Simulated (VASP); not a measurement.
# Ti2CCl2 in VASP: further runs

One slab, Ti2CCl2, is run at these levels: LDA, PBE, PBEsol, RPBE, revPBE; tasks: work function.

Program: VASP 6.6.1. These are calculated values, not measurements. Logs are shortened: lines on timing, memory, paths and dates and some standing lists are left out, and cuts for length are marked.

### Step 1. The slab as given

The cell holds a slab with vacuum, 10 atoms: a = 3.234 Å, b = 3.234 Å, c = 29.807 Å, α = 90.00°, β = 90.00°, γ = 120.00°.

### Step 2. Work function, LDA

Contents of INCAR:

```
ALGO = Normal ; DIPOL = 0.5 0.5 0.500
EDIFF = 1E-6 ; ENCUT = 520
GGA = CA ; IDIPOL = 3
ISIF = 2 ; ISMEAR = -1
LASPH = True ; LCHARG = True
LDIPOL = True ; LELF = True
LREAL = False ; LVACPOTAV = True
LVHAR = True ; LWAVE = False
NELM = 100 ; PREC = Accurate
SIGMA = 0.05
```

Contents of KPOINTS:

```
k-points
0
Gamma
  7 7 1
```

Contents of POSCAR:

```
Ti2CCl2
1.0
    3.2337955393      0.0000000000      0.0000000000
   -1.6168977697      2.8005490877      0.0000000000
    0.0000000000      0.0000000000     29.8065792579
Cl Ti C
4 4 2
Direct
    0.3333333300      0.6666666600      0.2516222991
    0.6666666700      0.3333333400      0.4378077452
    0.3333333300      0.6666666600      0.5621922548
    0.6666666700      0.3333333400      0.7483777009
    0.6666666700      0.3333333400      0.3082159092
    0.3333333300      0.6666666600      0.3812141350
    0.6666666700      0.3333333400      0.6187858650
    0.3333333300      0.6666666600      0.6917840908
    0.0000000000      0.0000000000      0.3447150221
    0.0000000000      0.0000000000      0.6552849779
```

Potentials or basis: VASP PAW LDA potentials, release 64 (Cl, Ti_sv, C).

Run with:

```
$ cat potpaw_LDA.64/Cl/POTCAR potpaw_LDA.64/Ti_sv/POTCAR potpaw_LDA.64/C/POTCAR > POTCAR
$ mpirun -np 1 vasp_std > vasp.out
```

OUTCAR:

```text
EDIFF = 1E-6
   ENCUT = 520
   GGA = CA
   ISIF = 2
   ISMEAR = -1
   LASPH = True
   LREAL = False
   NELM = 100
   PREC = Accurate

 ion  position               nearest neighbor table
   1  0.333  0.667  0.252-   5 2.52   5 2.52   5 2.52
   2  0.667  0.333  0.438-   6 2.52   6 2.52   6 2.52
   3  0.333  0.667  0.562-   7 2.52   7 2.52   7 2.52
   4  0.667  0.333  0.748-   8 2.52   8 2.52   8 2.52
   5  0.667  0.333  0.308-   9 2.16   9 2.16   9 2.16   1 2.52   1 2.52   1 2.52   6 2.87   6 2.87
                             6 2.87
   6  0.333  0.667  0.381-   9 2.16   9 2.16   9 2.16   2 2.52   2 2.52   2 2.52   5 2.87   5 2.87
                             5 2.87
   7  0.667  0.333  0.619-  10 2.16  10 2.16  10 2.16   3 2.52   3 2.52   3 2.52   8 2.87   8 2.87
                             8 2.87
   8  0.333  0.667  0.692-  10 2.16  10 2.16  10 2.16   4 2.52   4 2.52   4 2.52   7 2.87   7 2.87
                             7 2.87
   9  0.000  0.000  0.345-   5 2.16   6 2.16   5 2.16   6 2.16   5 2.16   6 2.16
  10  0.000  0.000  0.655-   8 2.16   7 2.16   8 2.16   7 2.16   8 2.16   7 2.16

  LATTYP: Found a hexagonal cell.
 ALAT       =     3.2337955393
 C/A-ratio  =     9.2172120642

  Lattice vectors:

 A1 = (   3.2337955393,   0.0000000000,   0.0000000000)
 A2 = (  -1.6168977697,   2.8005490877,   0.0000000000)
 A3 = (   0.0000000000,   0.0000000000,  29.8065792579)

Analysis of symmetry for initial positions (statically):
=====================================================================
 Subroutine PRICEL returns:
 Original cell was already a primitive cell.

 Routine SETGRP: Setting up the symmetry group for a
 hexagonal supercell.

 Subroutine GETGRP returns: Found 12 space group operations
 (whereof 12 operations were pure point group operations)
 out of a pool of 24 trial point group operations.

The static configuration has the point symmetry D_3d.

Analysis of symmetry for dynamics (positions and initial velocities):
=====================================================================
 Subroutine PRICEL returns:
 Original cell was already a primitive cell.

 Routine SETGRP: Setting up the symmetry group for a
 hexagonal supercell.

 Subroutine GETGRP returns: Found 12 space group operations
 (whereof 12 operations were pure point group operations)
 out of a pool of 24 trial point group operations.

The dynamic configuration has the point symmetry D_3d.

 Subroutine INISYM returns: Found 12 space group operations
 (whereof 12 operations are pure point group operations),
 and found     1 'primitive' translations

----------------------------------------------------------------------------------------

                                     Primitive cell

  volume of cell :     269.9404

  direct lattice vectors                    reciprocal lattice vectors
     3.233795539  0.000000000  0.000000000     0.309234145  0.178536417  0.000000000
    -1.616897770  2.800549088  0.000000000     0.000000000  0.357072834  0.000000000
     0.000000000  0.000000000 29.806579258     0.000000000  0.000000000  0.033549640

  length of vectors
     3.233795539  3.233795539 29.806579258     0.357072834  0.357072834  0.033549640

  position of ions in fractional coordinates (direct lattice)
     0.333333330  0.666666660  0.251622299
     0.666666670  0.333333340  0.437807745
     0.333333330  0.666666660  0.562192255
     0.666666670  0.333333340  0.748377701
     0.666666670  0.333333340  0.308215909
     0.333333330  0.666666660  0.381214135
     0.666666670  0.333333340  0.618785865
     0.333333330  0.666666660  0.691784091
     0.000000000  0.000000000  0.344715022
     0.000000000  0.000000000  0.655284978

  ion indices of the primitive-cell ions
   primitive index   ion index
                 1           1
                 2           2
                 3           3
                 4           4
                 5           5
                 6           6
                 7           7
                 8           8
                 9           9
                10          10

----------------------------------------------------------------------------------------

 KPOINTS: k-points

Automatic generation of k-mesh.
 Grid dimensions read from file:
 generate k-points for:    7    7    1

 Generating k-lattice:

  Cartesian coordinates                     Fractional coordinates (reciprocal lattice)
     0.044176306  0.025505202  0.000000000     0.142857143  0.000000000  0.000000000
     0.000000000  0.051010405  0.000000000     0.000000000  0.142857143  0.000000000
     0.000000000  0.000000000  0.033549640     0.000000000  0.000000000  1.000000000

  Length of vectors
     0.051010405  0.051010405  0.033549640

  Shift w.r.t. Gamma in fractional coordinates (k-lattice)
     0.000000000  0.000000000  0.000000000

 Subroutine IBZKPT returns following result:
 ===========================================

 Found      8 irreducible k-points:

 Following reciprocal coordinates:
            Coordinates               Weight
  0.000000  0.000000  0.000000      1.000000
  0.142857  0.000000  0.000000      6.000000
  0.285714  0.000000  0.000000      6.000000
  0.428571  0.000000  0.000000      6.000000
  0.142857  0.142857  0.000000      6.000000
  0.285714  0.142857  0.000000     12.000000
  0.428571  0.142857  0.000000      6.000000
  0.285714  0.285714  0.000000      6.000000
   k-points           NKPTS =      8   k-points in BZ     NKDIM =      8   number of bands    NBANDS=     50
   number of dos      NEDOS =    301   number of ions     NIONS =     10
   total plane-waves  NPLWV = 129024
   dimension x,y,z NGX =    24 NGY =   24 NGZ =  224
   dimension x,y,z NGXF=    48 NGYF=   48 NGZF=  448
   ions per type =               4   4   2
   NGX,Y,Z   is equivalent  to a cutoff of  12.34, 12.34, 12.49 a.u.
   NGXF,Y,Z  is equivalent  to a cutoff of  24.68, 24.68, 24.99 a.u.
 SYSTEM =  unknown system
   PREC   = accura    normal or accurate (medium, high low for compatibility)
   ISTART =      0    job   : 0-new  1-cont  2-samecut
   ICHARG =      2    charge: 1-file 2-atom 10-const
   ISPIN  =      1    spin polarized calculation?
   LNONCOLLINEAR =      F non collinear calculations
   LSORBIT =      F    spin-orbit coupling
   LASPH  =      T    aspherical Exc in radial PAW
   ENCUT  =  520.0 eV  38.22 Ry    6.18 a.u.   6.01  6.01 55.42*2*pi/ulx,y,z
   NELM   =    100;   NELMIN=  2; NELMDL= -5     # of ELM steps
   EDIFF  = 0.1E-05   stopping-criterion for ELM
[... 8 lines left out ...]
   TEBEG  =    0.0;   TEEND  =   0.0 temperature during run
   PSTRESS=    0.0 pullay stress
   NELECT =      84.0000    total number of electrons
   NUPDOWN=      -1.0000    fix difference up-down
   EMIN   =  10.00;   EMAX   =-10.00  energy-range for DOS
   EFERMI =   0.00;   METHOD = LEGACY
   ISMEAR =    -1;   SIGMA  =   0.05  broadening in eV -4-tet -1-fermi 0-gaus
   EFERMI_NEDOS =   21; number of points for ismear=-14 and -15
   IALGO  =     38    algorithm
   IMIX   =      4    mixing-type and parameters
     AMIX     =   0.40;   BMIX     =  1.00
     AMIX_MAG =   1.60;   BMIX_MAG =  1.00
  volume/ion in A,a.u.               =      26.99       182.16
  Fermi-wavevector in a.u.,A,eV,Ry     =   1.109376  2.096416 16.744885  1.230714
  Thomas-Fermi vector in A             =   2.245914
   LORBIT       =      0    0 simple, 1 ext, 2 COOP (PROOUT), +10 PAW based schemes
   GGA     = CA    functional components
   LHFCALC =     F    Hartree Fock is set to
   AEXX    =    0.0000 exact exchange contribution
   IVDW    =     0    specifies the selected vdW correction
   LEPSILON=     F    determine dielectric tensor
   LRPA    =     F    only Hartree local field effects (RPA)
 non-spin polarized calculation
  energy-cutoff  :      520.00
  volume of cell :      269.94
 maximum number of plane-waves:      7350
   NGX = 13   NGY = 13   NGZ =111

 dipolmoment           0.000000      0.000000      0.000000 electrons x Angstroem

 number of electron      83.9999959 magnetization

 dipolmoment           0.000000      0.000000     -0.000000 electrons x Angstroem

 Free energy of the ion-electron system (eV)
  ---------------------------------------------------
  ext. energy  EPLUGINS =         0.00000000
  ---------------------------------------------------
  free energy    TOTEN  =       -78.24029186 eV

  energy without entropy =      -78.21443330  energy(sigma->0) =      -78.22736258

 E-fermi :   1.9406     XC(G=0):  -6.7459

 val. band max:        1.8929371042   @ k =   0.1429   0.1429   0.0000
 cond. band min:       2.0614923299   @ k =   0.1429   0.0000   0.0000
 fundamental gap:      0.1685552257
 Fermi energy:         1.9406152150

 k-point     1 :       0.0000    0.0000    0.0000
  band No.  band energies     occupation
      1     -54.8440      2.00000
      2     -54.8440      2.00000
      3     -54.7640      2.00000
      4     -54.7640      2.00000
      5     -31.7219      2.00000
      6     -31.7219      2.00000
[... 42 lines left out ...]
     49       3.4001      0.00000
     50       3.4030      0.00000

 k-point     2 :       0.1429    0.0000    0.0000
  band No.  band energies     occupation
      1     -54.8356      2.00000
      2     -54.8356      2.00000
      3     -54.7626      2.00000
      4     -54.7626      2.00000
      5     -31.7066      2.00000
      6     -31.7066      2.00000
[... 42 lines left out ...]
     49       3.4558      0.00000
     50       3.4613      0.00000

 k-point     3 :       0.2857    0.0000    0.0000
  band No.  band energies     occupation
      1     -54.8150      2.00000
      2     -54.8150      2.00000
      3     -54.7610      2.00000
      4     -54.7610      2.00000
      5     -31.6782      2.00000
      6     -31.6782      2.00000
[... 254 lines left out ...]
     49       4.0261      0.00000
     50       4.0388      0.00000

 k-point     8 :       0.2857    0.2857    0.0000
  band No.  band energies     occupation
      1     -54.7829      2.00000
      2     -54.7829      2.00000
      3     -54.7681      2.00000
      4     -54.7681      2.00000
      5     -31.6400      2.00000
      6     -31.6399      2.00000
[... 42 lines left out ...]
     49       3.8078      0.00000
     50       3.8487      0.00000

------------------------ aborting loop because EDIFF is reached ----------------------------------------

  FORCE on cell =-STRESS in cart. coord.  units (eV):
  Direction    XX          YY          ZZ          XY          YZ          ZX
  --------------------------------------------------------------------------------------
  -------------------------------------------------------------------------------------
  Total       -8.3016883     -8.3016883     -7.2404584      0.0000000      0.0000000      0.0000000
  in kB      -49.2730130    -49.2730130    -42.9742951      0.0000000      0.0000000      0.0000000
  external PRESSURE =     -47.1734403 kB  Pullay stress =       0.0000000 kB

 VOLUME and BASIS-vectors are now :
 -----------------------------------------------------------------------------
  energy-cutoff  :      520.00
  volume of cell :      269.94
      direct lattice vectors                 reciprocal lattice vectors
     3.233795539  0.000000000  0.000000000     0.309234145  0.178536417  0.000000000
    -1.616897770  2.800549088  0.000000000     0.000000000  0.357072834  0.000000000
     0.000000000  0.000000000 29.806579258     0.000000000  0.000000000  0.033549640

 POSITION                                       TOTAL-FORCE (eV/Angst)
 -----------------------------------------------------------------------------------
     -0.00000      1.86703      7.50000         0.000000     -0.000000      0.688112
      1.61690      0.93352     13.04955         0.000000      0.000000     -0.638046
     -0.00000      1.86703     16.75703         0.000000      0.000000      0.638046
      1.61690      0.93352     22.30658        -0.000000      0.000000     -0.688112
      1.61690      0.93352      9.18686        -0.000000      0.000000     -0.157380
     -0.00000      1.86703     11.36269        -0.000000     -0.000000      0.161510
      1.61690      0.93352     18.44389         0.000000      0.000000     -0.161510
     -0.00000      1.86703     20.61972         0.000000     -0.000000      0.157380
      0.00000      0.00000     10.27478         0.000000     -0.000000     -0.001146
      0.00000      0.00000     19.53180         0.000000     -0.000000      0.001146
 -----------------------------------------------------------------------------------
    total drift:                                0.000000     -0.000000     -0.000000

  FREE ENERGIE OF THE ION-ELECTRON SYSTEM (eV)
  ---------------------------------------------------
  free  energy   TOTEN  =       -78.2402918636 eV

  energy  without entropy=      -78.2144333023  energy(sigma->0) =      -78.22736258

 vacuum level on the upper side and lower side of the slab         6.771         6.771
```

Run time: 4.3 min. Hardware: 1 thread of Intel Xeon Platinum 8175M at 2.50GHz (Skylake/Cascade Lake), shared host; peak memory 0.32 GiB.

What came out:

* Free energy: -78.2403 eV
* Largest force: 0.688 eV/Å
* Band gap on the k mesh: none (metal or under the smearing width)
* Work function of the upper face: 4.83 eV
* Work function of the lower face: 4.83 eV

Forces in eV/Å, atoms in the order of the input:
```
Cl   0.000  0.000  0.688
Cl   0.000  0.000 -0.638
Cl   0.000  0.000  0.638
Cl   0.000  0.000 -0.688
Ti   0.000  0.000 -0.157
Ti   0.000  0.000  0.162
Ti   0.000  0.000 -0.162
Ti   0.000  0.000  0.157
C    0.000  0.000 -0.001
C    0.000  0.000  0.001
```

Levels at points of the mesh, in eV from the Fermi level:
| k point | band 39 | band 40 | band 41 | band 42 | band 43 | band 44 | band 45 | band 46 |
| --- | --- | --- | --- | --- | --- | --- | --- | --- |
| (0.00, 0.00, 0.00) | -2.02 | -2.02 | -0.24 | -0.24 | -0.24 | -0.24 | 0.38 | 0.40 |

Caveat: semilocal functionals often make such compounds metallic where correlation or magnetic order opens a gap, which also shifts bond lengths.

(Continued in part 2 of 3.)
